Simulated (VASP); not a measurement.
## NbB2: the relaxed cell at several levels

How close do the usual functionals, with and without dispersion, come to the cell of NbB2? The levels: LDA, PBEsol, r2SCAN, r2SCAN + rVV10, SCAN, AM05, rev-vdW-DF2 and HSE06. LASPH is on for some levels and off for others; the table marks which. The start is a cell from a database of measured crystal structures.

Program: VASP 6.6.1. Level of theory: LDA; plane waves and PAW (Nb_sv, B), in the first sound run; inputs show where later runs differ. Results are calculated unless marked as measured.

**Measured values to reproduce.**

For NbB2, AlB2-type hexagonal (arc-melted polycrystal), “Evidence of unconventional superconductivity in the Ni-doped NbB2 system” (2018, arxiv:1810.09976) gives, by powder XRD, Rietveld: lattice constant a (a of stoichiometric NbB2) 3.1125 ± 0.0005 Å [as-cast arc-melted sample; Rietveld fit of modest quality (S = 4.21)]; lattice constant c (c of stoichiometric NbB2) 3.2653 ± 0.0004 Å [as-cast arc-melted sample; Rietveld fit of modest quality (S = 4.21)].

## (1) The starting structure

Before any relaxation, the start is as follows. The structure is hexagonal, space group P6/mmm (No. 191). Conventional cell: a = 3.110 Å, b = 3.110 Å, c = 3.270 Å, α = 90.00°, β = 90.00°, γ = 120.00°. Nearest to Nb lie 12 B at 2.43 Å. Nearest to B lie 3 B at 1.80 Å and 6 Nb at 2.43 Å. Farther neighbours are not listed.

## (2) Relaxation with LDA, k-mesh 7×7×6

Properties are meant for the cell that this level of theory prefers, so cell and atoms are relaxed first (ISIF = 3) until forces and stress are small; EDIFFG sets the threshold. LDA, the lowest rung, knows the local density alone.

File INCAR:

```
SYSTEM = NbB2
PREC = Accurate
ENCUT = 520
EDIFF = 1E-06
NELM = 100
ISMEAR = -1
SIGMA = 0.05
LREAL = .FALSE.
ALGO = Normal
GGA = CA
NBANDS = 15
LORBIT = 11
LWAVE = .FALSE.
LCHARG = .FALSE.
KPAR = 4
IBRION = 2
NSW = 60
ISIF = 3
EDIFFG = -0.01
```

File POSCAR:

```
NbB2
1.0
    3.1100000000      0.0000000000      0.0000000000
   -1.5550000000      2.6933390058      0.0000000000
    0.0000000000      0.0000000000      3.2700000000
Nb B
1 2
Direct
    0.0000000000      0.0000000000      0.0000000000
    0.3333333333      0.6666666667      0.5000000000
    0.6666666667      0.3333333333      0.5000000000
```

File KPOINTS:

```
Automatic mesh
0
Gamma
7 7 6
0 0 0
```

PAW data sets: Nb_sv and B (PBE family, release 64).

Command:

```console
> mpirun -np 4 vasp_std
```

Log:

```text
[banner, memory and clock lines left out]
running    4 mpi-ranks, on    1 nodes
 distrk:  each k-point on    1 cores,    4 groups
 distr:  one band on    1 cores,    1 groups

 POSCAR found type information on POSCAR NbB
 POSCAR found :  2 types and       3 ions
|                                                                             |
|               ----> ADVICE to this user running VASP <----                  |
|                                                                             |
|     You enforced a specific xc type in the INCAR file but a different       |
|     [... a line on the potential file left out ...]
|     I HOPE YOU KNOW WHAT YOU ARE DOING!                                     |
|                                                                             |

 LDA part: xc-table for (Slater(with rela. corr.)+CA(PZ))
 , standard interpolation
 POSCAR, INCAR and KPOINTS ok, starting setup
 FFT: planning ... GRIDC
 FFT: planning ... GRID_SOFT
 FFT: planning ... GRID
 WAVECAR not read
 entering main loop
       N       E                     dE             d eps       ncg     rms          rms(c)
DAV:   1     0.135174145056E+03    0.13517E+03   -0.99048E+03   960   0.124E+03
DAV:   2    -0.253698749472E+02   -0.16054E+03   -0.15603E+03  1177   0.417E+02
DAV:   3    -0.314608122668E+02   -0.60909E+01   -0.59405E+01  1521   0.685E+01
DAV:   4    -0.316992744821E+02   -0.23846E+00   -0.23767E+00  1263   0.131E+01
DAV:   5    -0.317067185168E+02   -0.74440E-02   -0.74429E-02  1578   0.186E+00    0.122E+01
DAV:   6    -0.283084973926E+02    0.33982E+01   -0.13673E+01  1568   0.285E+01    0.291E+00
DAV:   7    -0.283321954121E+02   -0.23698E-01   -0.50065E-01  1231   0.648E+00    0.199E+00
DAV:   8    -0.283305436470E+02    0.16518E-02   -0.55402E-02  1771   0.208E+00    0.309E-01
DAV:   9    -0.283302425502E+02    0.30110E-03   -0.38044E-03  1430   0.592E-01    0.117E-01
DAV:  10    -0.283301575206E+02    0.85030E-04   -0.39047E-04  1223   0.193E-01    0.269E-02
DAV:  11    -0.283301583742E+02   -0.85359E-06   -0.27477E-05  1418   0.653E-02    0.140E-02
DAV:  12    -0.283301564625E+02    0.19117E-05   -0.78613E-06  1397   0.247E-02    0.153E-03
DAV:  13    -0.283301565294E+02   -0.66875E-07   -0.42711E-07   711   0.745E-03
   1 F= -.28330157E+02 E0= -.28324285E+02  d E =-.283302E+02
 curvature:   0.00 expect dE= 0.000E+00 dE for cont linesearch  0.000E+00
 trial: gam= 0.00000 g(F)=  0.653E-50 g(S)=  0.568E-01 ort = 0.000E+00 (trialstep = 0.100E+01)
 search vector abs. value=  0.568E-01
 bond charge predicted
       N       E                     dE             d eps       ncg     rms          rms(c)
DAV:   1    -0.286421309559E+02   -0.31197E+00   -0.10320E+01  1177   0.439E+01    0.473E+00
DAV:   2    -0.283615405163E+02    0.28059E+00   -0.11530E+00  1301   0.138E+01    0.148E+00
DAV:   3    -0.283176856319E+02    0.43855E-01   -0.13603E-01  1693   0.340E+00    0.611E-01
DAV:   4    -0.283184794489E+02   -0.79382E-03   -0.28032E-02  1690   0.111E+00    0.420E-01
DAV:   5    -0.283224037640E+02   -0.39243E-02   -0.89035E-03  1811   0.718E-01    0.139E-01
DAV:   6    -0.283225177840E+02   -0.11402E-03   -0.10046E-03  1368   0.336E-01    0.318E-02
DAV:   7    -0.283225231974E+02   -0.54134E-05   -0.29237E-04  1824   0.204E-01    0.513E-03
DAV:   8    -0.283225231993E+02   -0.18706E-08   -0.95227E-06  1136   0.255E-02
   2 F= -.28322523E+02 E0= -.28317389E+02  d E =0.763333E-02
[...]
3 F= -.28343082E+02 E0= -.28337566E+02  d E =-.129253E-01
[...]
4 F= -.28345643E+02 E0= -.28340268E+02  d E =-.256106E-02
 trial-energy change:   -0.002561  1 .order   -0.002583   -0.004341   -0.000824
 step:   1.1073(harm=  1.0973)  dis= 0.00000  next Energy=   -28.345744 (dE=-0.266E-02)
 bond charge predicted
       N       E                     dE             d eps       ncg     rms          rms(c)
DAV:   1    -0.283461141530E+02   -0.47154E-03   -0.22829E-02  1093   0.155E+00    0.127E-01
DAV:   2    -0.283458127102E+02    0.30144E-03   -0.93739E-04  1142   0.302E-01    0.603E-02
DAV:   3    -0.283457153233E+02    0.97387E-04   -0.26729E-04  1500   0.140E-01    0.102E-02
DAV:   4    -0.283457159066E+02   -0.58329E-06   -0.89863E-06  1171   0.235E-02
   5 F= -.28345716E+02 E0= -.28340356E+02  d E =-.263403E-02
 curvature:  -0.59 expect dE=-0.567E-05 dE for cont linesearch -0.165E-05
 trial: gam= 0.01565 g(F)=  0.485E-49 g(S)=  0.961E-05 ort =-0.121E-03 (trialstep = 0.933E+00)
 search vector abs. value=  0.710E-05
 reached required accuracy - stopping structural energy minimisation
```

Elapsed: 7.2 s, on 4 MPI ranks of Intel Xeon 6975P-C (Granite Rapids), shared host; peak memory 0.53 GiB.

Lines that name or quote the potential files are left out of all logs, and their timing lines are given in words.

Parts of OUTCAR (step 2):

```text
ion  position               nearest neighbor table
   1  0.000  0.000  0.000-   2 2.43   3 2.43   2 2.43   3 2.43   3 2.43   3 2.43   2 2.43   2 2.43
                             3 2.43   3 2.43   2 2.43   2 2.43
   2  0.333  0.667  0.500-   3 1.80   3 1.80   3 1.80   1 2.43   1 2.43   1 2.43   1 2.43   1 2.43
                             1 2.43
   3  0.667  0.333  0.500-   2 1.80   2 1.80   2 1.80   1 2.43   1 2.43   1 2.43   1 2.43   1 2.43
                             1 2.43

  LATTYP: Found a hexagonal cell.
 ALAT       =     3.1100000000
 C/A-ratio  =     1.0514469453

 Subroutine GETGRP returns: Found 24 space group operations
 (whereof 24 operations were pure point group operations)

The static configuration has the point symmetry D_6h.

 Found     32 irreducible k-points:

   k-points           NKPTS =     32   k-points in BZ     NKDIM =     32   number of bands    NBANDS=     15

   dimension x,y,z NGX =    24 NGY =   24 NGZ =   24
   dimension x,y,z NGXF=    48 NGYF=   48 NGZF=   48

   ENCUT  =  520.0 eV  38.22 Ry    6.18 a.u.   5.78  5.78  6.08*2*pi/ulx,y,z

   NELECT =      19.0000    total number of electrons

 k-points in reciprocal lattice and weights: Automatic mesh
   0.00000000  0.00000000  0.00000000       0.003
   0.14285714 -0.00000000  0.00000000       0.020
   0.28571429 -0.00000000  0.00000000       0.020
   0.42857143 -0.00000000  0.00000000       0.020
   0.14285714  0.14285714  0.00000000       0.020
   0.28571429  0.14285714  0.00000000       0.041
   0.42857143  0.14285714  0.00000000       0.020
   0.28571429  0.28571429  0.00000000       0.020
   0.00000000  0.00000000  0.16666667       0.007
[...]
0.42857143  0.14285714  0.50000000       0.020
   0.28571429  0.28571429  0.50000000       0.020

 average (electrostatic) potential at core
       1 -76.2279       2 -20.4925       3 -20.4925

 E-fermi :  12.8495

 k-point     1 :       0.0000    0.0000    0.0000
  band No.  band energies     occupation
    ...
      5      -1.6327      2.00000
      6       8.2685      2.00000
      7       8.2685      2.00000
      8       8.2754      2.00000
      9       9.4906      2.00000
     10      13.9931      0.00000
     11      13.9931      0.00000
     12      15.8489      0.00000
     13      15.8489      0.00000
     14      17.0678      0.00000
    ...

 k-point     2 :       0.1429   -0.0000    0.0000
  band No.  band energies     occupation
    ...
      5      -1.2129      2.00000
      6       7.3332      2.00000
      7       8.3828      2.00000
      8       8.5719      2.00000
      9       8.8655      2.00000
     10      13.7891      0.00000
     11      14.2418      0.00000
     12      14.7480      0.00000
     13      14.8729      0.00000
     14      18.3294      0.00000
    ...

 k-point     3 :       0.2857   -0.0000    0.0000
  band No.  band energies     occupation
    ...
      5      -0.0778      2.00000
      6       5.4973      2.00000
      7       7.9311      2.00000
      8       8.4743      2.00000
      9       8.7094      2.00000
     10      13.3716      0.00006
     11      13.7216      0.00000
     12      14.5510      0.00000
     13      15.2688      0.00000
     14      18.9711      0.00000
    ...

  Total        0.0171347      0.0171347     -0.0032051      0.0000000     -0.0000000      0.0000000
  in kB        1.0203954      1.0203954     -0.1908687      0.0000000     -0.0000000      0.0000000
  external PRESSURE =       0.6166407 kB  Pullay stress =       0.0000000 kB

  energy-cutoff  :      520.00
  volume of cell :       26.90
      direct lattice vectors                 reciprocal lattice vectors
     3.071332369  0.000000000  0.000000000     0.325591593  0.187980394 -0.000000000
    -1.535666185  2.659851855  0.000000000     0.000000000  0.375960788 -0.000000000
    -0.000000000  0.000000000  3.293320497     0.000000000 -0.000000000  0.303644908

 POSITION                                       TOTAL-FORCE (eV/Angst)
 -----------------------------------------------------------------------------------
      0.00000      0.00000      0.00000         0.000000     -0.000000      0.000000
     -0.00000      1.77323      1.64666         0.000000     -0.000000      0.000000
      1.53567      0.88662      1.64666        -0.000000      0.000000     -0.000000
 -----------------------------------------------------------------------------------
    total drift:                               -0.000000      0.000000      0.000000

  FREE ENERGIE OF THE ION-ELECTRON SYSTEM (eV)
  ---------------------------------------------------
  free  energy   TOTEN  =       -28.3457159066 eV

  energy  without entropy=      -28.3349959576  energy(sigma->0) =      -28.34035593

 reached required accuracy - stopping structural energy minimisation

 total charge
# of ion       s       p       d       tot
------------------------------------------
    1        2.156   6.060   2.610  10.826
    2        0.663   1.328   0.000   1.991
    3        0.663   1.328   0.000   1.991
--------------------------------------------------
tot          3.482   8.715   2.610  14.807

[... 3 further parts left out ...]
```

This run has no spin polarisation. Its electron count is odd, so without a moment it is a metal by construction. The k-mesh is coarse for a metal. The PAW data sets were made with PBE, though LDA sets exist; this is a small mismatch. The run keeps the 24 symmetry operations of its start, so it cannot find a distortion of lower symmetry.

The steps of the relaxation:

```csv
step,energy less that of the first step (eV),largest force (eV/Å),pressure (GPa),volume (Å³)
1,0.0000,0.0000,-5.68,27.39
2,0.0076,0.0000,9.70,26.12
3,-0.0129,0.0000,0.80,26.82
4,-0.0155,0.0000,0.20,26.89
5,-0.0156,0.0000,0.06,26.90
```

```csv
"conventional cell, symmetrised",before,after,change
a (Å),3.110,3.071,-1.2 %
b (Å),3.110,3.071,-1.2 %
c (Å),3.270,3.293,+0.7 %
volume (Å³/atom),9.13,8.97,-1.8 %
```

Final coordinates:

```xyz
3
Lattice="3.0713 0.0000 0.0000 -1.5357 2.6599 0.0000 0.0000 0.0000 3.2933" Properties=species:S:1:pos:R:3 pbc="T T T"
Nb    0.0000    0.0000    0.0000
B     0.0000    1.7732    1.6467
B     1.5357    0.8866    1.6467
```

Numbers from this step:

```
electrons                       : 19
bands                           : 15
irreducible k-points            : 32
symmetry operations             : 24
free energy (TOTEN)             : -28.35 eV
energy at zero smearing         : -28.34 eV
Fermi energy                    : 12.85 eV
pressure                        : 0.06166 GPa
metallic                        : yes
SCF cycles over all ionic steps : 39
```

It ends with forces that vanish by symmetry and a pressure of 0.06 GPa. The volume lies -1.8 % from that of the database's start, which holds the thermal and zero-point expansion of its experiment. The conventional cell has a = 3.071 and c = 3.293 Å.

(Part 1 of 3 ends here.)

[Lines on the potential files, build, host, timing and source positions are cut from VASP's logs without a mark.]

[Logs are printed without paths, hosts, clocks, repeated set-up lines and the standing remarks that a program may print on its own settings, such as how far it seeks lower states.]

[Hosts, paths, dates, database ids (printed as entryN), source tags and the programs' standing remarks are cut or masked in the printed files.]

[A measured line is paired with the nearest computed mode of its activity, which favours agreement.]

[In band tables of VASP the shares of atoms and orbitals are scaled to a sum of 1 inside the atoms' spheres.]
